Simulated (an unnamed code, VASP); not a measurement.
## GaIr (Pm-3m): VASP beside the unnamed code

Wanted: the spread between two codes on one cell, functional and k mesh. The cell is taken from a series of runs on this material, whose earlier steps may have relaxed, scaled, displaced or heated it; both programs get it as it stands.

Main program and level: unnamed code; plane waves, with VASP 6.6.1 beside it; r2SCAN.

## 1. The starting structure

Symmetry: Pm-3m, No. 221, cubic system. The conventional cell has a = 3.029 Å, b = 3.029 Å, c = 3.029 Å, α = 90.00°, β = 90.00°, γ = 90.00°. Nearest to Ga lie 8 Ir at 2.62 Å. Nearest to Ir lie 8 Ga at 2.62 Å. Farther neighbours are not listed.

As a file:

```cif
data_structure
_symmetry_space_group_name_H-M 'P 1'
_symmetry_Int_Tables_number 1
_cell_length_a 3.0285
_cell_length_b 3.0285
_cell_length_c 3.0285
_cell_angle_alpha 90.000
_cell_angle_beta 90.000
_cell_angle_gamma 90.000
_cell_volume 27.78
loop_
_atom_site_label
_atom_site_type_symbol
_atom_site_fract_x
_atom_site_fract_y
_atom_site_fract_z
_atom_site_occupancy
Ga1 Ga 0.00000 0.00000 0.00000 1
Ir2 Ir 0.50000 0.50000 0.50000 1
```

## 2. The unnamed code: relaxation of cell and atoms, r2SCAN

The unnamed code runs on its PAW soft_1 files.

The relaxed volume is the usual yardstick between codes: in a stiff, nearly cubic crystal its relative difference is about their pressure difference at one cell divided by the bulk modulus.

The input, input.yaml:

```yaml
crystal:
  lattice:
    - [3.0285007, 0.0, 0.0]
    - [0.0, 3.0285007, 0.0]
    - [0.0, 0.0, 3.0285007]
  atoms:
    - { symbol: Ga, position: [0.0, 0.0, 0.0] }
    - { symbol: Ir, position: [0.5, 0.5, 0.5] }
basis:
  ecutwfc: 500
  xc_grid: 2
hamiltonian:
  xc: r2scan
  pseudopotentials: { kind: paw, paw: { folder: soft_1 } }
kpoints:
  mp_grid: { grid: [13, 13, 13] }
scf:
  occupations: { method: fermi_dirac, width: 0.05 }
  max_iter: 150
output:
  forces: true
  stress: true
relax:
  f_tol: 0.01
  max_steps: 60
  cell: {}
checkpoint:
  write: "../r2scan.run"
  compress: false
  write_wavefunctions: false
  write_every: 100000
```

The run is started by

```sh
> dft run input.yaml --threads 4 --pin off --max-ram 6594MiB --backend cpu --events-out ev --progress --plain --runs-dir out
```

Numbers of over 12 decimals in the logs are rounded to 6 here.

The program printed:

```text
Engine: dft, aarch64-unknown-linux-gnu
Pseudopotentials: kind: paw
Pseudopotential: Ga, paw, valence charge 13, recommended cutoff 500 eV (meta_gga), soft_1/Ga.paw
Pseudopotential: Ir, paw, valence charge 17, recommended cutoff 500 eV (meta_gga), soft_1/Ir.paw
Functional definition: r2SCAN
  parameter k0 = 0.174
  parameter k1 = 0.065
  parameter a1 = 4.9479
  exchange = r2scan_x(k0 = k0, k1 = k1, a1 = a1)
  correlation = r2scan_c
Crystal: 2 atoms, lattice volume = 27.777 Å³
Basis set: ecut = 500 eV, 739 PW (Γ), exchange–correlation on 48×48×48 points (8 copies of the dense FFT grid, shifted against one another)
Bands: 19, of which v1, the nominal top of the filled ones, is band 15 counted from 1 (14 counted from 0)
Symmetry: 48 space group operations
Space group: Pm-3m (ITA 221), of the structure as read, at distance tolerance 3.0e-5 Å
k-points: 84 of 2197
Non-local potential: Ga, projectors of the file, l = 0: 2, l = 1: 2, l = 2: 3, l = 3: 1
Non-local potential: Ir, projectors of the file, l = 0: 3, l = 1: 2, l = 2: 2, l = 3: 1
PAW form: soft (Blöchl's): semilocal exchange-correlation on the pseudo side does not see the compensation charge
PAW frozen core: Ga, regenerated for the run's functional (the file was generated under x = pbe(κ = 0.804, μ = 0.219515), c = pbe(β = 0.066725))
PAW frozen core: Ir, regenerated for the run's functional (the file was generated under x = pbe(κ = 0.804, μ = 0.219515), c = pbe(β = 0.066725))
PAW one-centre angular grid: Ga, 590 points (default); XC on 160 Gauss nodes
PAW one-centre angular grid: Ir, 590 points (default); XC on 160 Gauss nodes
Initial density: superposition of atomic densities (chi_scale 0.1, normalization cell, long waves kept (reshape's long-wave potential 0.00 eV rms))
Initial wavefunctions: pseudopotential atomic-orbital guess
Functional: x = r2scan, c = r2scan; τ floored in thin density (d = 2e-4 eV/Å³)
iter 1 solved again at ethr=1.20e-3 eV; its pass at ethr=3.10e-3 eV (dr2=3.61e-1 eV) is discarded
SCF iter   1: F=—  HF=-15741.138302 eV  |F-HF|=—  |Δ(HF+E_count)|=         —  Δρ=6.58e-2  dr2=3.61e-1  dr2_τ=2.75e-2  ethr=1.20e-3  ⟨swp⟩=1.0  Hψ=9031  notcnv=0
preconditioner: auto → none  [metal: Δε(μ)=0.142 eV  Ē_g=15.124 eV  σ=0.050 eV  W_gap=0.46  n_scr=6 (ndim 8)  ℏωp=33.0 eV  f_vac=0.000  D(μ)=0.58/eV (n_scr^D=0)  sad-step TF]
SCF iter   2: F=—  HF=-15741.173564 eV  |F-HF|=—  |Δ(HF+E_count)|=   3.53e-2  Δρ=3.70e-2  dr2=1.14e-1  dr2_τ=2.65e-3  ethr=1.20e-3  ⟨swp⟩=2.0  Hψ=1921  notcnv=0
SCF iter   3: F=—  HF=-15741.214644 eV  |F-HF|=—  |Δ(HF+E_count)|=   4.11e-2  Δρ=1.86e-2  dr2=1.36e-1  dr2_τ=1.20e-2  ethr=3.79e-4  ⟨swp⟩=2.1  Hψ=2794  notcnv=0
SCF iter   4: F=—  HF=-15741.176523 eV  |F-HF|=—  |Δ(HF+E_count)|=   3.81e-2  Δρ=2.13e-3  dr2=4.07e-4  dr2_τ=8.94e-5  ethr=3.79e-4  ⟨swp⟩=2.9  Hψ=3398  notcnv=0
SCF iter   5: F=—  HF=-15741.178009 eV  |F-HF|=—  |Δ(HF+E_count)|=   1.49e-3  Δρ=7.87e-4  dr2=1.06e-4  dr2_τ=2.44e-6  ethr=1.36e-6  ⟨swp⟩=2.0  Hψ=2662  notcnv=0
SCF iter   6: F=—  HF=-15741.178112 eV  |F-HF|=—  |Δ(HF+E_count)|=   1.03e-4  Δρ=2.79e-4  dr2=1.73e-5  dr2_τ=2.10e-6  ethr=3.53e-7  ⟨swp⟩=2.0  Hψ=2439  notcnv=0
SCF iter   7: F=—  HF=-15741.178109 eV  |F-HF|=—  |Δ(HF+E_count)|=   3.68e-6  Δρ=8.47e-5  dr2=2.63e-6  dr2_τ=1.94e-7  ethr=5.75e-8  ⟨swp⟩=2.0  Hψ=2519  notcnv=0
SCF iter   8: F=-15741.178108 eV  HF=-15741.178108 eV  |F-HF|=3.39e-8  |Δ(HF+E_count)|=   4.91e-7  Δρ=1.39e-5  dr2=5.51e-8  dr2_τ=6.31e-10  ethr=3.33e-10  ⟨swp⟩=3.2  Hψ=6213  notcnv=0
SCF 1 converged in 8 iterations: F = -15741.178108 eV  dr2 = 5.51e-8
  greatest PAW one-centre occupation: 1.000 electrons in one spin orbital (limit 2), on the Ir atom at site 1 (counted from 0), in its partial waves of l = 0
relax step   1: F+E_penalty+E_count = -15741.17810819 eV  Δ(F+E_penalty+E_count) = +0.000e0 eV  max|allowed force component| = 2.275e-29 eV/Å  Δτ_max = 0.0000 Å  P = -0.562 GPa  Ω = 27.777 Å³  (8 SCF iters, dr2 threshold 1.00e-7 eV, accepted)
[...]
relax step   2: F+E_penalty+E_count = -15741.17822116 eV  Δ(F+E_penalty+E_count) = -1.130e-4 eV  max|allowed force component| = 2.117e-29 eV/Å  Δτ_max = 0.0000 Å  P = +0.393 GPa  Ω = 27.669 Å³  energy of the carried Pulay correction = +5.489e-5 eV  (7 SCF iters, dr2 threshold 2.00e-7 eV, accepted)
[...]
relax step   3: F+E_penalty+E_count = -15741.17825274 eV  Δ(F+E_penalty+E_count) = -3.157e-5 eV  max|allowed force component| = 4.201e-29 eV/Å  Δτ_max = 0.0000 Å  P = -0.002 GPa  Ω = 27.713 Å³  energy of the carried Pulay correction = +3.232e-5 eV  (5 SCF iters, dr2 threshold 2.00e-7 eV, accepted)
[...]
relax step   4: F+E_penalty+E_count = -15741.17822118 eV  Δ(F+E_penalty+E_count) = +3.155e-5 eV  max|allowed force component| = 2.754e-29 eV/Å  Δτ_max = 0.0000 Å  P = -0.002 GPa  Ω = 27.713 Å³  stress off target by 2.46e-3 GPa  SCF on the basis re-selected at this cell (its energy is not comparable with the rows above)  (5 SCF iters)
basis re-selected at this cell: Δ(F+E_penalty+E_count) = +3.155e-5 eV, ΔP = -0.000 GPa vs the last step (what re-selecting the basis moved, of the pressure what is left beyond the Pulay correction that the steps carried, after the strain that the cell walked since its last selection, with what the two solves' SCF thresholds leave and, on support functions, any second-order correction that the steps lacked; it is no m [...]
SCF converged after 5 iterations
Free energy (F): -15741.178221 eV
Harris-Foulkes:  -15741.178221 eV  (|F-HF|=1.82e-12)
Internal energy: -15741.172983 eV  (E = F + TS)
E sigma→0 (E₀):  -15741.175602 eV
Entropy (-TS):   -0.005238 eV (-2.619 meV/atom)
Fermi energy:    20.491837 eV
--- Per-component energies (eV) ---
  E_band       = -99.992966
  E_kinetic    = 656.580697
  E_local      = -2156.800674  (includes V_loc(G=0)·N_el)
  E_nonlocal   = 102.835358
  E_hartree    = 1170.032892
  E_xc         = -275.336780
  E_vxc        = -341.026223  (∫ρ·V_xc dr)
  E_paw        = -11302.504747  (= ΣΔE_a)
  E_vpaw       = -722.626378  (= ΣTr[D̂ρ^β])
  E_aug_tail   = 0.000303  (compensation charges beyond the density's cutoff)
  E_vtau       = 20.978224  (kinetic-family band-sum trace: ∫τ·v_τ [+ j·A + Jᵃ·Aᵃ] dr)
  E_ewald      = -3935.009927
  E_core_change = -0.970106  (= ΣΔE_core)
  E_smearing   = -0.005238  (= −TS)
  E_closure    = -0.000000  (closes the sum)
  Σ components = -15741.178221   (vs F -15741.178221, Δ=0.00e0)
--- Forces (eV/Å), atoms counted from 1 ---
  atom   1  Ga    -0.00000000    -0.00000000    -0.00000000
  atom   2  Ir     0.00000000    -0.00000000     0.00000000
  max |Σ_I F_I| component: 6.27e-29 eV/Å
--- Stress (GPa, compression-positive) ---
       -0.002459       0.000000       0.000000
        0.000000      -0.002459      -0.000000
        0.000000      -0.000000      -0.002459
  P = ⅓ Tr σ = -0.0025 GPa (-0.025 kbar)
--- Relaxed structure (3 steps of the walk, 3 accepted, 1 SCFs on fresh bases) ---
  F+E_penalty+E_count = -15741.17822118 eV   max|allowed force component| = 2.754e-29 eV/Å   (the final SCF, on the basis selected at the relaxed cell)
  cell:  # Å, volume = 27.7131 Å³
    - [3.026183, 0, 0]
    - [0, 3.026183, 0]
    - [0, 0, 3.026183]
  atoms:
    - { symbol: Ga, position: [0, 0, 0] }
    - { symbol: Ir, position: [0.500000, 0.500000, 0.500000] }
```

The job ended after 6.2 s (4 threads of Arm Neoverse V1, shared host; peak memory 0.39 GiB).

The column dr2 measures how far the density is from self-consistency, as an energy; F and HF (Harris–Foulkes) agree once it is small.

## 3. VASP: relaxation of cell and atoms, r2SCAN

The same cell, functional, mesh and smearing now go to VASP, with its own data sets.

Lines of VASP's logs that name or quote its potential files are left out.

The input, INCAR:

```
SYSTEM = GaIr
PREC = Accurate ; ENCUT = 600
EDIFF = 1E-7 ; ISMEAR = -1
SIGMA = 0.05 ; LREAL = .FALSE.
LASPH = .TRUE. ; NELM = 60
ALGO = Normal ; ISIF = 3
LWAVE = .FALSE. ; LCHARG = .FALSE.
METAGGA = R2SCAN ; LMIXTAU = .TRUE.
IBRION = 2 ; NSW = 80
EDIFFG = -0.01
```

The input, POSCAR:

```
GaIr
1.0
    3.0285007000      0.0000000000      0.0000000000
    0.0000000000      3.0285007000      0.0000000000
    0.0000000000      0.0000000000      3.0285007000
Ga Ir
1 1
Direct
    0.0000000000      0.0000000000      0.0000000000
    0.5000000000      0.5000000000      0.5000000000
```

The input, KPOINTS:

```
Automatic mesh
0
G
  13 13 13
  0 0 0
```

Potentials, in the order of the species: Ga_d and Ir (PBE family, release 64).

The run is started by

```sh
> mpirun -np 1 vasp_std > vasp.out
```

The program printed:

```text
[banner, memory and clock lines left out]
POSCAR found type information on POSCAR GaIr
 POSCAR found :  2 types and       2 ions
|                                                                             |
|                                                                             |
|     You enforced a specific xc type in the INCAR file but a different       |
|     [... a line on the potential file left out ...]
|     I HOPE YOU KNOW WHAT YOU ARE DOING!                                     |
|                                                                             |

 LDA part: xc-table for (None), standard interpolation
 POSCAR, INCAR and KPOINTS ok, starting setup
 FFT: planning ... GRIDC
 FFT: planning ... GRID_SOFT
 FFT: planning ... GRID
 WAVECAR not read
 entering main loop
N       E                     dE             d eps       ncg     rms          rms(c)
DAV:   1     0.865273402979E+02    0.86527E+02   -0.12990E+04  2671   0.282E+03
DAV:   2    -0.592956800022E+02   -0.14582E+03   -0.14180E+03  2583   0.456E+02
DAV:   3    -0.680815782648E+02   -0.87859E+01   -0.87204E+01  3066   0.102E+02
DAV:   4    -0.681926421239E+02   -0.11106E+00   -0.11099E+00  3033   0.114E+01
DAV:   5    -0.681947399676E+02   -0.20978E-02   -0.20978E-02  3254   0.143E+00    0.123E+01
DAV:   6    -0.646117596483E+02    0.35830E+01   -0.31332E+00  2734   0.205E+01    0.375E+00
DAV:   7    -0.647042942286E+02   -0.92535E-01   -0.37986E-01  3110   0.658E+00    0.307E+00
DAV:   8    -0.646965753280E+02    0.77189E-02   -0.28381E-02  2881   0.201E+00    0.547E-01
DAV:   9    -0.647051374783E+02   -0.85622E-02   -0.24003E-02  3034   0.201E+00    0.157E-01
DAV:  10    -0.647049087982E+02    0.22868E-03   -0.12363E-02  3018   0.163E+00    0.171E-01
DAV:  11    -0.647093835093E+02   -0.44747E-02   -0.68286E-03  2738   0.121E+00    0.920E-02
DAV:  12    -0.647101421392E+02   -0.75863E-03   -0.50349E-04  2723   0.325E-01    0.985E-03
DAV:  13    -0.647101485194E+02   -0.63802E-05   -0.75962E-06  3435   0.298E-02    0.103E-02
DAV:  14    -0.647101448543E+02    0.36651E-05   -0.39672E-06  2725   0.168E-02    0.633E-03
DAV:  15    -0.647101529419E+02   -0.80875E-05   -0.71198E-06  2975   0.416E-02    0.840E-04
DAV:  16    -0.647101529631E+02   -0.21212E-07   -0.18883E-07  2469   0.541E-03
   1 F= -.64710153E+02 E0= -.64707510E+02  d E =-.647102E+02
       N       E                     dE             d eps       ncg     rms          rms(c)
DAV:   1    -0.647124115115E+02   -0.22586E-02   -0.44972E-02  2548   0.395E+00    0.353E-01
DAV:   2    -0.647103852287E+02    0.20263E-02   -0.48728E-03  3108   0.123E+00    0.125E-01
DAV:   3    -0.647100774344E+02    0.30779E-03   -0.45324E-04  2975   0.506E-01    0.541E-02
DAV:   4    -0.647100017746E+02    0.75660E-04   -0.11857E-04  3383   0.135E-01    0.203E-02
DAV:   5    -0.647099953655E+02    0.64091E-05   -0.36401E-05  2873   0.824E-02    0.316E-03
DAV:   6    -0.647099974539E+02   -0.20884E-05   -0.26073E-06  2751   0.168E-02    0.153E-03
DAV:   7    -0.647099974585E+02   -0.45475E-08   -0.38887E-08  1972   0.221E-03
   2 F= -.64709997E+02 E0= -.64707353E+02  d E =0.155505E-03
       N       E                     dE             d eps       ncg     rms          rms(c)
DAV:   1    -0.647115390313E+02   -0.15416E-02   -0.26707E-02  2520   0.303E+00    0.275E-01
DAV:   2    -0.647103786493E+02    0.11604E-02   -0.29226E-03  3115   0.958E-01    0.958E-02
DAV:   3    -0.647102129781E+02    0.16567E-03   -0.26806E-04  2968   0.390E-01    0.416E-02
DAV:   4    -0.647101768486E+02    0.36130E-04   -0.72429E-05  3367   0.105E-01    0.161E-02
DAV:   5    -0.647101679020E+02    0.89466E-05   -0.21951E-05  2839   0.630E-02    0.240E-03
DAV:   6    -0.647101680173E+02   -0.11527E-06   -0.13580E-06  2793   0.119E-02    0.120E-03
DAV:   7    -0.647101682487E+02   -0.23138E-06   -0.34704E-08  1666   0.233E-03    0.122E-03
DAV:   8    -0.647101664532E+02    0.17955E-05   -0.40241E-08  1449   0.282E-03    0.102E-03
DAV:   9    -0.647101662310E+02    0.22222E-06   -0.13868E-07  1930   0.449E-03    0.318E-04
DAV:  10    -0.647101662229E+02    0.81282E-08   -0.79501E-09  1288   0.114E-03
   3 F= -.64710166E+02 E0= -.64707523E+02  d E =-.132598E-04
[... lines that VASP prints between these steps are left out, but for these:]
 reached required accuracy - stopping structural energy minimisation
```

From OUTCAR (step 3):

```text
 ion  position               nearest neighbor table
   1  0.000  0.000  0.000-   2 2.62   2 2.62   2 2.62   2 2.62   2 2.62   2 2.62   2 2.62   2 2.62

   2  0.500  0.500  0.500-   1 2.62   1 2.62   1 2.62   1 2.62   1 2.62   1 2.62   1 2.62   1 2.62

----------------------------------------------------------------------------------------

  volume of cell :      27.7769

  direct lattice vectors                    reciprocal lattice vectors
     3.028500700  0.000000000  0.000000000     0.330196391  0.000000000  0.000000000
     0.000000000  3.028500700  0.000000000     0.000000000  0.330196391  0.000000000
     0.000000000  0.000000000  3.028500700     0.000000000  0.000000000  0.330196391

 Following reciprocal coordinates:
            Coordinates               Weight
  0.000000  0.000000  0.000000      1.000000
  0.076923  0.000000  0.000000      6.000000
  0.153846  0.000000  0.000000      6.000000
  0.230769  0.000000  0.000000      6.000000
  0.307692  0.000000  0.000000      6.000000
  0.384615  0.000000  0.000000      6.000000
  0.461538  0.000000  0.000000      6.000000
  0.076923  0.076923  0.000000     12.000000
  0.153846  0.076923  0.000000     24.000000
  0.230769  0.076923  0.000000     24.000000
  0.307692  0.076923  0.000000     24.000000
  0.384615  0.076923  0.000000     24.000000
  0.461538  0.076923  0.000000     24.000000
  0.153846  0.153846  0.000000     12.000000
  0.230769  0.153846  0.000000     24.000000
  0.307692  0.153846  0.000000     24.000000
  0.384615  0.153846  0.000000     24.000000
  0.461538  0.153846  0.000000     24.000000
  0.230769  0.230769  0.000000     12.000000
  0.307692  0.230769  0.000000     24.000000
  0.384615  0.230769  0.000000     24.000000
  0.461538  0.230769  0.000000     24.000000
  0.307692  0.307692  0.000000     12.000000
  0.384615  0.307692  0.000000     24.000000
 [... further k-points ...]
   k-points           NKPTS =     84   k-points in BZ     NKDIM =     84   number of bands    NBANDS=     15
[...]
15      19.9271      0.00000

 k-point    12 :       0.3846    0.0769    0.0000
  band No.  band energies     occupation
      1      -6.4233      2.00000
      2      -6.2947      2.00000
      3      -6.2850      2.00000
      4      -6.2784      2.00000
      5      -6.2176      2.00000
      6      -0.7020      2.00000
      7       2.8023      2.00000
      8       4.7513      2.00000
      9       6.0505      2.00000
     10       6.1207      2.00000
     11       8.0380      2.00000
     12       9.8985      0.10888
     13      17.4578      0.00000
     14      18.9537      0.00000
     15      19.4531      0.00000

 k-point    13 :       0.4615    0.0769    0.0000
  band No.  band energies     occupation
      1      -6.4162      2.00000
      2      -6.3012      2.00000
      3      -6.2905      2.00000
      4      -6.2533      2.00000
      5      -6.2152      2.00000
      6       0.4128      2.00000
      7       1.6287      2.00000
      8       4.8065      2.00000
      9       5.8978      2.00000
     10       5.9459      2.00000
     11       8.0490      2.00000
     12       9.9610      0.03251
     13      18.2156      0.00000
     14      19.6330      0.00000
     15      20.4513      0.00000

 k-point    14 :       0.1538    0.1538    0.0000
  band No.  band energies     occupation
      1      -6.4465      2.00000
      2      -6.4037      2.00000
      3      -6.2708      2.00000
      4      -6.2601      2.00000
      5      -6.2324      2.00000
      6      -2.7114      2.00000
      7       4.4805      2.00000
      8       4.6141      2.00000
      9       6.7028      2.00000
     10       7.2683      2.00000
     11       7.7895      2.00000
     12      12.6657      0.00000
     13      12.7589      0.00000
     14      15.8051      0.00000
     15      20.9084      0.00000

 [... further k-points ...]

------------------------ aborting loop because EDIFF is reached ----------------------------------------

  FORCE on cell =-STRESS in cart. coord.  units (eV):
  Direction    XX          YY          ZZ          XY          YZ          ZX
  --------------------------------------------------------------------------------------
  augment   171.19372   171.19372   171.19372     0.00000     0.00000    -0.00000
  -------------------------------------------------------------------------------------
  Total        0.0118390      0.0118390      0.0118390      0.0000000      0.0000000      0.0000000
  in kB        0.6823112      0.6823112      0.6823112      0.0000000      0.0000000      0.0000000
  external PRESSURE =       0.6823112 kB  Pullay stress =       0.0000000 kB

 VOLUME and BASIS-vectors are now :
 -----------------------------------------------------------------------------
  energy-cutoff  :      600.00
  volume of cell :       27.80
      direct lattice vectors                 reciprocal lattice vectors
     3.029334701 -0.000000000 -0.000000000     0.330105485  0.000000000  0.000000000
    -0.000000000  3.029334701 -0.000000000     0.000000000  0.330105485  0.000000000
    -0.000000000 -0.000000000  3.029334701     0.000000000  0.000000000  0.330105485

 POSITION                                       TOTAL-FORCE (eV/Angst)
 -----------------------------------------------------------------------------------
      0.00000      0.00000      0.00000         0.000000     -0.000000      0.000000
      1.51467      1.51467      1.51467        -0.000000      0.000000      0.000000
 -----------------------------------------------------------------------------------
    total drift:                                0.000000      0.000000     -0.000000

  FREE ENERGIE OF THE ION-ELECTRON SYSTEM (eV)
  ---------------------------------------------------
  free  energy   TOTEN  =       -64.7101662229 eV

  energy  without entropy=      -64.7048792905  energy(sigma->0) =      -64.70752276

 reached required accuracy - stopping structural energy minimisation

[... 10 further parts left out ...]
```

## 4. Side by side

Known differences besides the potentials themselves: VASP keeps PBE cores, the unnamed code makes them for the functional; the data sets hold 30 valence electrons in the unnamed code (on its PAW soft_1 files) and 22 in VASP; the cutoff is 500 eV in the unnamed code and 600 eV in VASP; the unnamed code adds a Pulay correction to the stress that steers its cell, VASP none. Total energies have different zeros and are not compared.

The two programs side by side:

| quantity | unnamed code | VASP | difference |
| --- | --- | --- | --- |
| volume (Å³) | 27.71 | 27.80 | -0.31 % |
| edge a after relaxation, in the typed setting (Å) | 3.026 | 3.029 | -0.10 % |

## 5. Results

| Property | Result |
| --- | --- |
| difference in volume (relaxation of cell and atoms, r2SCAN) | -0.31 % |

The difference in volume is -0.31 % (relaxation of cell and atoms, r2SCAN), within the 1.2 % picked in this series as the mark of a large difference, as far as the stopping tolerances let one tell. The data sets hold unlike numbers of valence electrons (30 in the unnamed code and 22 in VASP), so part of the differences may come from the potentials. How closely two codes agree says nothing of how well the functional describes the real material.

[Lines on the potential files, build, host, timing and source positions are cut from VASP's logs without a mark.]

[Logs are printed without paths, hosts, clocks, repeated set-up lines and the standing remarks that a program may print on its own settings, such as how far it seeks lower states.]

[Hosts, paths, dates, database ids (printed as entryN), source tags and the programs' standing remarks are cut or masked in the printed files.]

[VASP runs that did not converge can be left out without a line of their own.]
